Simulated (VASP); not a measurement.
# TiO2 in VASP: single point with PBE+D3(BJ)

Aim: the single point of TiO2 with PBE+D3(BJ).

All numbers are computed with VASP 6.6.1; they aren't measurements. Logs are shortened: lines on timing, memory, paths and dates and some standing lists are left out, and cuts for length are marked.

### 1 The cell of the first run

The cell holds a slab with vacuum, 24 atoms: a = 5.370 Å, b = 10.304 Å, c = 17.062 Å, α = 90.00°, β = 90.00°, γ = 105.10°.

### 2 Single point, PBE+D3(BJ)

The input, INCAR:

```
PREC = Accurate ; ENCUT = 520
EDIFF = 1E-7 ; ISMEAR = -1
SIGMA = 0.02 ; LREAL = Auto
LASPH = T ; NELM = 80
ALGO = Normal ; ISIF = 2
LWAVE = F ; LCHARG = F
GGA = PE ; IVDW = 12
NBANDS = 114
```

The input, KPOINTS:

```
regular mesh
0
Gamma
  2 1 1
```

The input, POSCAR:

```
TiO2
1.0
    5.3699100000      0.0000000000      0.0000000000
   -2.6849550000      9.9481770000      0.0000000000
    0.0000000000      0.0000000000     17.0615330000
Ti O
8 16
Direct
    0.0000000000      0.0000000000      0.0586113803
    0.6374456056      0.8296695968      0.1629748042
    0.2682099444      0.5364198888      0.1343783117
    0.3841091622      0.2682099444      0.0964919155
    0.3018155450      0.0604934954      0.2284788829
    0.1448026507      0.8584788952      0.3179022659
    0.8118958604      0.5635504877      0.2628368740
    0.8468447891      0.2913197061      0.2432372284
    0.9036753031      0.8073338462      0.0900974139
    0.5188129755      0.5632790812      0.2072850077
    0.7486533395      0.9972982990      0.1407728133
    0.3645441773      0.7290883546      0.1028864171
    0.1515305089      0.1546413981      0.0025554562
    0.2877799554      0.0755515307      0.1279838101
    0.4804433951      0.4608784102      0.0650058819
    0.7476042683      0.2672549956      0.1396064469
    0.3706987667      0.8957017954      0.2398963798
    0.1333476477      0.6631265206      0.3319455526
    0.0994368872      0.0340665430      0.3247011860
    0.8425785202      0.7800022054      0.2579721295
    0.7080261870      0.4018826766      0.3007994651
    0.6453535776      0.1390304977      0.2704329089
   -0.0618717078      0.5077010592      0.1678922990
    0.2772243517      0.3136253004      0.1880428916
```

Potentials or basis: VASP PAW PBE potentials, release 64 (Ti_sv, O).

Command:

```console
$ cat potpaw_PBE.64/Ti_sv/POTCAR potpaw_PBE.64/O/POTCAR > POTCAR
$ mpirun -np 1 vasp_std > vasp.out
```

OUTCAR:

```text
PREC = Accurate
   ENCUT = 520
   EDIFF = 1E-7
   ISMEAR = -1
   LREAL = Auto
   LASPH = T
   NELM = 80
   ISIF = 2
   GGA = PE
   IVDW = 12
 IVDW          = 12

 ion  position               nearest neighbor table
   1  0.000  0.000  0.059-  13 1.85  11 1.94  14 1.94   9 1.99   2 2.87
   2  0.637  0.830  0.163-  11 1.72  12 1.87   9 1.95  20 2.10  17 2.18   1 2.87
   3  0.268  0.536  0.134-  10 1.80  23 1.81  15 1.94  12 1.99
   4  0.384  0.268  0.096-  24 1.77  14 1.99  15 1.99  16 2.09  13 2.18
   5  0.302  0.060  0.228-  14 1.73  17 1.84  22 1.95  19 1.95   6 2.54
   6  0.145  0.858  0.318-  17 1.77  19 1.89  20 1.91  18 2.01   5 2.54
   7  0.812  0.564  0.263-  21 1.74  10 1.84  23 1.90  18 2.12  20 2.19   8 2.88
   8  0.847  0.291  0.243-  22 1.72  21 1.81  16 1.84   7 2.88
   9  0.904  0.807  0.090-   2 1.95   1 1.99
  10  0.519  0.563  0.207-   3 1.80   7 1.84
  11  0.749  0.997  0.141-   2 1.72   1 1.94
  12  0.365  0.729  0.103-   2 1.87   3 1.99
  13  0.152  0.155  0.003-   1 1.85   4 2.18
  14  0.288  0.076  0.128-   5 1.73   1 1.94   4 1.99
  15  0.480  0.461  0.065-   3 1.94   4 1.99
  16  0.748  0.267  0.140-   8 1.84   4 2.09
  17  0.371  0.896  0.240-   6 1.77   5 1.84   2 2.18
  18  0.133  0.663  0.332-   6 2.01   7 2.12
  19  0.099  0.034  0.325-   6 1.89   5 1.95
  20  0.843  0.780  0.258-   6 1.91   2 2.10   7 2.19
  21  0.708  0.402  0.301-   7 1.74   8 1.81
  22  0.645  0.139  0.270-   8 1.72   5 1.95
  23  0.938  0.508  0.168-   3 1.81   7 1.90
  24  0.277  0.314  0.188-   4 1.77

  LATTYP: Found a base centered orthorhombic cell.
 ALAT       =     5.3699100000
 B/A-ratio  =     3.7051559523
 C/A-ratio  =     3.1772474771

  Lattice vectors:

 A1 = (   2.6849550000,  -9.9481770000,   0.0000000000)
 A2 = (   2.6849550000,   9.9481770000,   0.0000000000)
 A3 = (   0.0000000000,   0.0000000000,  17.0615330000)

Analysis of symmetry for initial positions (statically):
=====================================================================
 Subroutine PRICEL returns:
 Original cell was already a primitive cell.

 Routine SETGRP: Setting up the symmetry group for a
 base centered orthorhombic supercell.

 Subroutine GETGRP returns: Found  1 space group operations
 (whereof  1 operations were pure point group operations)
 out of a pool of  8 trial point group operations.

The static configuration has the point symmetry C_1 .

Analysis of symmetry for dynamics (positions and initial velocities):
=====================================================================
 Subroutine PRICEL returns:
 Original cell was already a primitive cell.

 Routine SETGRP: Setting up the symmetry group for a
 base centered orthorhombic supercell.

 Subroutine GETGRP returns: Found  1 space group operations
 (whereof  1 operations were pure point group operations)
 out of a pool of  8 trial point group operations.

The dynamic configuration has the point symmetry C_1 .

 Subroutine INISYM returns: Found  1 space group operations
 (whereof  1 operations are pure point group operations),
 and found     1 'primitive' translations

----------------------------------------------------------------------------------------

                                     Primitive cell

  volume of cell :     911.4410

  direct lattice vectors                    reciprocal lattice vectors
     5.369910000  0.000000000  0.000000000     0.186222860  0.050260465  0.000000000
    -2.684955000  9.948177000  0.000000000     0.000000000  0.100520930  0.000000000
     0.000000000  0.000000000 17.061533000     0.000000000  0.000000000  0.058611380

  length of vectors
     5.369910000 10.304135528 17.061533000     0.192886153  0.100520930  0.058611380

  position of ions in fractional coordinates (direct lattice)
     0.000000000  0.000000000  0.058611380
     0.637445606  0.829669597  0.162974804
     0.268209944  0.536419889  0.134378312
     0.384109162  0.268209944  0.096491916
     0.301815545  0.060493495  0.228478883
[... 75 lines left out ...]
|           W    W  A    A  R    R  N    N  II  N    N   GGGG   !!!           |
|                                                                             |
|     Your reciprocal lattice and k-lattice belong to different lattice       |
|     classes:                                                                |
|                                                                             |
|        The reciprocal lattice is base centered orthorhombic,                |
|        whereas your k-lattice is simple monoclinic.                         |
|                                                                             |
|     Results are often still useful ...                                      |
|                                                                             |
 -----------------------------------------------------------------------------

 WARNING: IBZKPT: internal override: KBLOWUP is changed to .FALSE.
      ... skipping the blow-up phase ...

 Subroutine IBZKPT returns following result:
 ===========================================

 Found      2 irreducible k-points:

 Following reciprocal coordinates:
            Coordinates               Weight
  0.000000  0.000000  0.000000      1.000000
  0.500000 -0.000000  0.000000      1.000000
   k-points           NKPTS =      2   k-points in BZ     NKDIM =      2   number of bands    NBANDS=    114
   number of dos      NEDOS =    301   number of ions     NIONS =     24
   total plane-waves  NPLWV = 409600
   dimension x,y,z NGX =    40 NGY =   80 NGZ =  128
   dimension x,y,z NGXF=    80 NGYF=  160 NGZF=  256
   ions per type =               8  16
   NGX,Y,Z   is equivalent  to a cutoff of  12.38, 12.91, 12.47 a.u.
   NGXF,Y,Z  is equivalent  to a cutoff of  24.77, 25.81, 24.94 a.u.
 SYSTEM =  unknown system
   PREC   = accura    normal or accurate (medium, high low for compatibility)
   ISTART =      0    job   : 0-new  1-cont  2-samecut
   ICHARG =      2    charge: 1-file 2-atom 10-const
   ISPIN  =      1    spin polarized calculation?
   LNONCOLLINEAR =      F non collinear calculations
   LSORBIT =      F    spin-orbit coupling
   LASPH  =      T    aspherical Exc in radial PAW
   ENCUT  =  520.0 eV  38.22 Ry    6.18 a.u.   9.98 19.16 31.72*2*pi/ulx,y,z
   NELM   =     80;   NELMIN=  2; NELMDL= -5     # of ELM steps
   EDIFF  = 0.1E-06   stopping-criterion for ELM
   LREAL  =      T    real-space projection
   EDIFFG = 0.1E-05   stopping-criterion for IOM
   NSW    =      0    number of steps for IOM
   IBRION =     -1    ionic relax: 0-MD 1-quasi-New 2-CG
   NFREE  =      0    steps in history (QN), initial steepest desc. (CG)
   ISIF   =      2    stress and relaxation
   ISYM   =      2    0-nonsym 1-usesym 2-fastsym
   POTIM  = 0.5000    time-step for ionic-motion
   TEBEG  =    0.0;   TEEND  =   0.0 temperature during run
   PSTRESS=    0.0 pullay stress
   NELECT =     192.0000    total number of electrons
   NUPDOWN=      -1.0000    fix difference up-down
   EMIN   =  10.00;   EMAX   =-10.00  energy-range for DOS
   EFERMI =   0.00;   METHOD = LEGACY
   ISMEAR =    -1;   SIGMA  =   0.02  broadening in eV -4-tet -1-fermi 0-gaus
   EFERMI_NEDOS =   21; number of points for ismear=-14 and -15
   IALGO  =     38    algorithm
   IMIX   =      4    mixing-type and parameters
     AMIX     =   0.40;   BMIX     =  1.00
     AMIX_MAG =   1.60;   BMIX_MAG =  1.00
  volume/ion in A,a.u.               =      37.98       256.28
  Fermi-wavevector in a.u.,A,eV,Ry     =   0.974090  1.840763 12.909904  0.948851
  Thomas-Fermi vector in A             =   2.104522
   LORBIT       =      0    0 simple, 1 ext, 2 COOP (PROOUT), +10 PAW based schemes
   GGA     = PE    functional components
   LHFCALC =     F    Hartree Fock is set to
   AEXX    =    0.0000 exact exchange contribution
   IVDW    =    12    specifies the selected vdW correction
   LEPSILON=     F    determine dielectric tensor
   LRPA    =     F    only Hartree local field effects (RPA)
 non-spin polarized calculation
  energy-cutoff  :      520.00
  volume of cell :      911.44
 maximum number of plane-waves:     24578
 NGX is ok and might be reduce to    40
   NGX = 19   NGY = 39   NGZ = 63

 number of electron     191.9999991 magnetization

 Free energy of the ion-electron system (eV)
  ---------------------------------------------------
  ext. energy  EPLUGINS =         0.00000000
  ---------------------------------------------------
  free energy    TOTEN  =      -201.17237301 eV

  energy without entropy =     -201.17237301  energy(sigma->0) =     -201.17237301

 E-fermi :  -2.6189     XC(G=0):  -4.1306

 val. band max:       -3.1848120958   @ k =   0.0000   0.0000   0.0000
 cond. band min:      -1.7766337711   @ k =   0.5000  -0.0000   0.0000
 fundamental gap:      1.4081783247
 Fermi energy:        -2.6188581567

 k-point     1 :       0.0000    0.0000    0.0000
  band No.  band energies     occupation
      1     -60.6815      2.00000
      2     -60.4025      2.00000
      3     -60.1257      2.00000
      4     -60.0211      2.00000
      5     -59.9703      2.00000
      6     -59.7040      2.00000
[... 100 lines left out ...]
    107      -0.2721      0.00000
    108      -0.2368      0.00000

 k-point     2 :       0.5000   -0.0000    0.0000
  band No.  band energies     occupation
      1     -60.6815      2.00000
      2     -60.4025      2.00000
      3     -60.1257      2.00000
      4     -60.0211      2.00000
      5     -59.9704      2.00000
      6     -59.7039      2.00000
[... 100 lines left out ...]
    107      -0.2021      0.00000
    108      -0.1624      0.00000
 [bands above 108 left out]

------------------------ aborting loop because EDIFF is reached ----------------------------------------

 Edisp (eV)   -3.09024

 E8    (eV) :    -1.2775

  FORCE on cell =-STRESS in cart. coord.  units (eV):
  Direction    XX          YY          ZZ          XY          YZ          ZX
  --------------------------------------------------------------------------------------
  -------------------------------------------------------------------------------------
  Total     -14.51110    -4.79330    -7.28040    -1.68545    -7.45081    -4.24898
  in kB     -25.50835    -8.42590   -12.79787    -2.96277   -13.09742    -7.46907
  external pressure =      -15.58 kB  Pullay stress =        0.00 kB

 VOLUME and BASIS-vectors are now :
 -----------------------------------------------------------------------------
  energy-cutoff  :      520.00
  volume of cell :      911.44
      direct lattice vectors                 reciprocal lattice vectors
     5.369910000  0.000000000  0.000000000     0.186222860  0.050260465  0.000000000
    -2.684955000  9.948177000  0.000000000     0.000000000  0.100520930  0.000000000
     0.000000000  0.000000000 17.061533000     0.000000000  0.000000000  0.058611380

 POSITION                                       TOTAL-FORCE (eV/Angst)
 -----------------------------------------------------------------------------------
      0.00000      0.00000      1.00000        -0.426777     -0.772174      2.068099
      1.19540      8.25370      2.78060         1.268848     -4.893363     -0.388270
      0.00000      5.33640      2.29270         3.561752      2.163678     -1.629777
      1.34250      2.66820      1.64630         1.981252      3.432714     -0.986464
      1.45830      0.60180      3.89820         2.224515      2.971721      4.082808
     -1.52740      8.54030      5.42390        -2.610454     -6.458723      1.019726
[... 16 lines left out ...]
      3.67451      5.05070      2.86450         0.043706      0.364569      2.204499
      0.64660      3.12000      3.20830        -2.065899     -1.452705      0.717104
 -----------------------------------------------------------------------------------
    total drift:                                0.020277      0.008508     -0.006738

  FREE ENERGIE OF THE ION-ELECTRON SYSTEM (eV)
  ---------------------------------------------------
  free  energy   TOTEN  =      -204.2626143388 eV

  energy  without entropy=     -204.2626143388  energy(sigma->0) =     -204.26261434
```

Run time: 12 min. Hardware: 1 thread of Intel Xeon Platinum 8488C (Sapphire Rapids), shared host; peak memory 0.81 GiB.

What came out:

```yaml
Free_energy: -204.2626 eV
Largest_force: 7.041 eV/Å
Band_gap_on_the_k_mesh: 1.41 eV (least direct gap 1.42 eV)
Dispersion_energy_per_atom: -0.129 eV
```

Forces on the atoms (eV/Å):
```
Ti  -0.427 -0.772  2.068
Ti   1.269 -4.893 -0.388
Ti   3.562  2.164 -1.630
Ti   1.981  3.433 -0.986
Ti   2.225  2.972  4.083
Ti  -2.610 -6.459  1.020
Ti   1.348  4.073 -1.502
Ti   1.178  0.005 -4.201
O   -0.610  2.494 -0.678
O   -1.161  0.982  0.832
O    0.875  3.284 -2.087
O    0.590 -0.855  1.292
O   -0.120 -0.782  1.578
O   -0.831 -1.527 -2.545
O   -2.032 -2.425  0.447
O   -1.675 -0.096  0.217
O    0.407  0.230 -0.630
O   -1.529  1.565 -0.446
O    1.333 -0.642 -1.785
O   -0.046  1.018  0.206
O   -0.027 -1.271  1.654
O   -1.678 -1.409  0.560
O    0.044  0.365  2.204
O   -2.066 -1.453  0.717
```

Levels at points of the mesh, in eV from the valence-band top:
```tsv
k point	band 93	band 94	band 95	band 96	band 97	band 98	band 99	band 100
(0.00, 0.00, 0.00)	-0.37	-0.26	-0.10	0.00	1.42	1.72	1.96	2.21
(0.50, 0.00, 0.00)	-0.40	-0.37	-0.24	-0.01	1.41	1.64	1.98	2.24
```

Caveat: the k points lie up to 0.63 Å⁻¹ apart; the atoms stand as in a frame of molecular dynamics; there is no dipole correction, which matters where the two faces differ.
